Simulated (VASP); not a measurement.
# LaPt3 (Pm-3m) in VASP: a series of runs

The runs below take LaPt3 through single point, with PBEsol.

Program: VASP 6.6.1. These are calculated values, not measurements. Logs are shortened: lines on timing, memory, paths and dates and some standing lists are left out, and cuts for length are marked.

### 1 The cell of the first run

It takes space group Pm-3m (No. 221, cubic). Conventional cell: a = 4.167 Å, b = 4.167 Å, c = 4.167 Å, α = 90.00°, β = 90.00°, γ = 90.00°. Within 3.9 Å of La (site symmetry m-3m) lie 12 Pt at 2.95 Å. Within 3.9 Å of Pt (site symmetry 4/mmm) lie 4 La at 2.95 Å and 8 Pt at 2.95 Å.

### 2 Single point, PBEsol

The input, INCAR:

```
ALGO = Normal ; EDIFF = 1E-6
ENCUT = 500 ; GGA = PS
GGA_COMPAT = False ; ISIF = 2
ISMEAR = 1 ; LASPH = True
LCHARG = False ; LMAXMIX = 6
LREAL = False ; LWAVE = False
NBANDS = 28 ; NELM = 200
PREC = Accurate ; SIGMA = 0.02
```

The input, KPOINTS:

```
k-points
0
Gamma
  6 6 6
```

The input, POSCAR:

```
LaPt3
1.0
    4.1674357667      0.0000000000      0.0000000000
    0.0000000000      4.1674357667      0.0000000000
    0.0000000000      0.0000000000      4.1674357667
La Pt
1 3
Direct
    0.0000000000      0.0000000000      0.0000000000
    0.0000000000      0.5000000000      0.5000000000
    0.5000000000      0.0000000000      0.5000000000
    0.5000000000      0.5000000000      0.0000000000
```

Potentials or basis: VASP PAW PBE potentials, release 64 (La, Pt).

Launch:

```console
> cat potpaw_PBE.64/La/POTCAR potpaw_PBE.64/Pt/POTCAR > POTCAR
> mpirun -np 1 vasp_std > vasp.out
```

OUTCAR:

```text
EDIFF = 1E-6
   ENCUT = 500
   GGA = PS
   ISIF = 2
   ISMEAR = 1
   LASPH = True
   LREAL = False
   NELM = 200
   PREC = Accurate

 ion  position               nearest neighbor table
   1  0.000  0.000  0.000-   2 2.95   3 2.95   4 2.95   2 2.95   3 2.95   2 2.95   4 2.95   2 2.95
                             3 2.95   4 2.95   3 2.95   4 2.95
   2  0.000  0.500  0.500-   1 2.95   3 2.95   4 2.95   1 2.95   4 2.95   1 2.95   3 2.95   1 2.95
                             3 2.95   4 2.95   4 2.95   3 2.95
   3  0.500  0.000  0.500-   1 2.95   2 2.95   4 2.95   1 2.95   4 2.95   2 2.95   4 2.95   4 2.95
                             1 2.95   2 2.95   1 2.95   2 2.95
   4  0.500  0.500  0.000-   1 2.95   2 2.95   3 2.95   2 2.95   3 2.95   1 2.95   3 2.95   3 2.95
                             1 2.95   2 2.95   2 2.95   1 2.95

  LATTYP: Found a simple cubic cell.
 ALAT       =     4.1674357667

  Lattice vectors:

 A1 = (   4.1674357667,   0.0000000000,   0.0000000000)
 A2 = (   0.0000000000,   4.1674357667,   0.0000000000)
 A3 = (   0.0000000000,   0.0000000000,   4.1674357667)

Analysis of symmetry for initial positions (statically):
=====================================================================
 Subroutine PRICEL returns:
 Original cell was already a primitive cell.

 Routine SETGRP: Setting up the symmetry group for a
 simple cubic supercell.

 Subroutine GETGRP returns: Found 48 space group operations
 (whereof 48 operations were pure point group operations)
 out of a pool of 48 trial point group operations.

The static configuration has the point symmetry O_h .

Analysis of symmetry for dynamics (positions and initial velocities):
=====================================================================
 Subroutine PRICEL returns:
 Original cell was already a primitive cell.

 Routine SETGRP: Setting up the symmetry group for a
 simple cubic supercell.

 Subroutine GETGRP returns: Found 48 space group operations
 (whereof 48 operations were pure point group operations)
 out of a pool of 48 trial point group operations.

The dynamic configuration has the point symmetry O_h .

 Subroutine INISYM returns: Found 48 space group operations
 (whereof 48 operations are pure point group operations),
 and found     1 'primitive' translations

----------------------------------------------------------------------------------------
[... 90 lines left out ...]
   ENCUT  =  500.0 eV  36.75 Ry    6.06 a.u.   7.60  7.60  7.60*2*pi/ulx,y,z
   NELM   =    200;   NELMIN=  2; NELMDL= -5     # of ELM steps
   EDIFF  = 0.1E-05   stopping-criterion for ELM
   LREAL  =      F    real-space projection
   EDIFFG = 0.1E-04   stopping-criterion for IOM
   NSW    =      0    number of steps for IOM
   IBRION =     -1    ionic relax: 0-MD 1-quasi-New 2-CG
   NFREE  =      0    steps in history (QN), initial steepest desc. (CG)
   ISIF   =      2    stress and relaxation
   ISYM   =      2    0-nonsym 1-usesym 2-fastsym
   POTIM  = 0.5000    time-step for ionic-motion
   TEBEG  =    0.0;   TEEND  =   0.0 temperature during run
   PSTRESS=    0.0 pullay stress
   NELECT =      41.0000    total number of electrons
   NUPDOWN=      -1.0000    fix difference up-down
   EMIN   =  10.00;   EMAX   =-10.00  energy-range for DOS
   EFERMI =   0.00;   METHOD = LEGACY
   ISMEAR =     1;   SIGMA  =   0.02  broadening in eV -4-tet -1-fermi 0-gaus
   EFERMI_NEDOS =   21; number of points for ismear=-14 and -15
   IALGO  =     38    algorithm
   IMIX   =      4    mixing-type and parameters
     AMIX     =   0.40;   BMIX     =  1.00
     AMIX_MAG =   1.60;   BMIX_MAG =  1.00
  volume/ion in A,a.u.               =      18.09       122.11
  Fermi-wavevector in a.u.,A,eV,Ry     =   1.354567  2.559761 24.964679  1.834852
  Thomas-Fermi vector in A             =   2.481728
   LORBIT       =      0    0 simple, 1 ext, 2 COOP (PROOUT), +10 PAW based schemes
   GGA     = PS    functional components
   LHFCALC =     F    Hartree Fock is set to
   AEXX    =    0.0000 exact exchange contribution
   IVDW    =     0    specifies the selected vdW correction
   LEPSILON=     F    determine dielectric tensor
   LRPA    =     F    only Hartree local field effects (RPA)
 non-spin polarized calculation
 Methfessel and Paxton  Order N= 1 SIGMA  =   0.02
  energy-cutoff  :      500.00
  volume of cell :       72.38
 maximum number of plane-waves:      1856
   NGX = 15   NGY = 15   NGZ = 15

 number of electron      41.0000009 magnetization

 Free energy of the ion-electron system (eV)
  ---------------------------------------------------
  ext. energy  EPLUGINS =         0.00000000
  ---------------------------------------------------
  free energy    TOTEN  =       -29.50815307 eV

  energy without entropy =      -29.50840157  energy(sigma->0) =      -29.50823590

 E-fermi :  10.1406     XC(G=0): -12.6739

 val. band max:       10.1189307579   @ k =   0.3333   0.1667   0.1667
 cond. band min:      10.1527244618   @ k =   0.5000   0.5000   0.5000
 fundamental gap:      0.0337937039
 Fermi energy:        10.1406409784

 k-point     1 :       0.0000    0.0000    0.0000
  band No.  band energies     occupation
      1     -20.6253      2.00000
      2      -4.5045      2.00000
      3      -4.5045      2.00000
      4      -4.5045      2.00000
      5       2.8284      2.00000
      6       4.6793      2.00000
[... 609 lines left out ...]
     27      14.3946      0.00000
     28      14.3946      0.00000

------------------------ aborting loop because EDIFF is reached ----------------------------------------

  FORCE on cell =-STRESS in cart. coord.  units (eV):
  Direction    XX          YY          ZZ          XY          YZ          ZX
  --------------------------------------------------------------------------------------
  -------------------------------------------------------------------------------------
  Total       -0.2148694     -0.2148694     -0.2148694     -0.0000000      0.0000000     -0.0000000
  in kB       -4.7563997     -4.7563997     -4.7563997     -0.0000000      0.0000000     -0.0000000
  external PRESSURE =      -4.7563997 kB  Pullay stress =       0.0000000 kB

 VOLUME and BASIS-vectors are now :
 -----------------------------------------------------------------------------
  energy-cutoff  :      500.00
  volume of cell :       72.38
      direct lattice vectors                 reciprocal lattice vectors
     4.167435767  0.000000000  0.000000000     0.239955708  0.000000000  0.000000000
     0.000000000  4.167435767  0.000000000     0.000000000  0.239955708  0.000000000
     0.000000000  0.000000000  4.167435767     0.000000000  0.000000000  0.239955708

 POSITION                                       TOTAL-FORCE (eV/Angst)
 -----------------------------------------------------------------------------------
      0.00000      0.00000      0.00000         0.000000      0.000000      0.000000
      0.00000      2.08372      2.08372         0.000000      0.000000      0.000000
      2.08372      0.00000      2.08372         0.000000      0.000000      0.000000
      2.08372      2.08372      0.00000         0.000000      0.000000      0.000000
 -----------------------------------------------------------------------------------
    total drift:                                0.000000      0.000000     -0.000000

  FREE ENERGIE OF THE ION-ELECTRON SYSTEM (eV)
  ---------------------------------------------------
  free  energy   TOTEN  =       -29.5081530689 eV

  energy  without entropy=      -29.5084015660  energy(sigma->0) =      -29.50823590
```

stdout:

```text
POSCAR found type information on POSCAR LaPt
 POSCAR found :  2 types and       4 ions
 scaLAPACK will be used
 -----------------------------------------------------------------------------
|                                                                             |
|                                                                             |
|     You enforced a specific xc type in the INCAR file but a different       |
|     I HOPE YOU KNOW WHAT YOU ARE DOING!                                     |
|                                                                             |
 -----------------------------------------------------------------------------

 LDA part: xc-table for (Slater+PW92), standard interpolation
 POSCAR, INCAR and KPOINTS ok, starting setup
 FFT: planning ... GRIDC
 FFT: planning ... GRID_SOFT
 FFT: planning ... GRID
 WAVECAR not read
 entering main loop
```

It took 54 s on 1 thread of Intel Xeon 8481C, shared host; peak memory 0.2 GiB.

Results:

| Item | Value |
| --- | --- |
| Free energy | -29.5082 eV |
| Pressure | -0.5 GPa |
| Band gap on the k mesh | zero (an odd number of electrons rules out a gap without spin polarisation) |

Caveat: the PAW data sets were made with another functional, which shifts forces and pressure a little; spin-orbit coupling is left out, which moves the levels of the heavy elements.

### 3 Single point, PBEsol

This run uses another cell than the first one, of 17.59 Å³/atom.

The input, INCAR:

```
SYSTEM = LaPt3
PREC = Accurate
ENCUT = 500
EDIFF = 1E-6
ISMEAR = 1
SIGMA = 0.02
LREAL = .False.
LASPH = .True.
NELM = 200
ALGO = Normal
ISIF = 2
LWAVE = .False.
LCHARG = .False.
GGA = PS
NBANDS = 28
GGA_COMPAT = .False.
LMAXMIX = 6
```

The input, KPOINTS:

```
Automatic mesh
0
Gamma
  6 6 6
  0 0 0
```

The input, POSCAR:

```
LaPt3
1.0
    4.1281179909      0.0000000000      0.0000000000
    0.0000000000      4.1281179909      0.0000000000
    0.0000000000      0.0000000000      4.1281179909
La Pt
1 3
Direct
    0.0000000000      0.0000000000      0.0000000000
    0.0000000000      0.5000000000      0.5000000000
    0.5000000000      0.0000000000      0.5000000000
    0.5000000000      0.5000000000      0.0000000000
```

Potentials or basis: VASP PAW PBE potentials, release 64 (La, Pt).

Launch:

```console
> cat potpaw_PBE.64/La/POTCAR potpaw_PBE.64/Pt/POTCAR > POTCAR
> mpirun -np 1 vasp_std > vasp.out
```

It took 64 s on 1 thread of Intel Xeon 8481C, shared host; peak memory 0.2 GiB.

Results (log left out):

```
Free energy            : -29.4810 eV
Pressure               : 4.7 GPa
Band gap on the k mesh : zero (an odd number of electrons rules out a gap without spin polarisation)
```

Levels at points of the mesh, in eV from the Fermi level:
| k point | band 16 | band 17 | band 18 | band 19 | band 20 | band 21 | band 22 | band 23 | band 24 | band 25 |
| --- | --- | --- | --- | --- | --- | --- | --- | --- | --- | --- |
| (0.00, 0.00, 0.00) | -0.90 | -0.08 | 0.41 | 0.41 | 0.41 | 2.99 | 2.99 | 2.99 | 3.91 | 3.91 |
| (0.50, 0.00, 0.00) | -1.91 | -1.66 | -1.66 | -1.61 | -0.73 | 0.42 | 2.40 | 2.40 | 3.67 | 3.75 |
| (0.50, 0.50, 0.00) | -2.15 | -1.81 | -1.79 | -1.79 | -1.34 | -0.70 | 2.04 | 2.04 | 3.61 | 3.61 |
| (0.50, 0.50, 0.50) | -2.06 | -0.35 | 0.01 | 0.01 | 0.01 | 2.66 | 2.66 | 2.66 | 3.04 | 3.04 |

Caveat: the cell stands under pressure; the PAW data sets were made with another functional, which shifts forces and pressure a little; spin-orbit coupling is left out, which moves the levels of the heavy elements.

The gap in the log of VASP goes by the Fermi energy; the results here count the filled bands.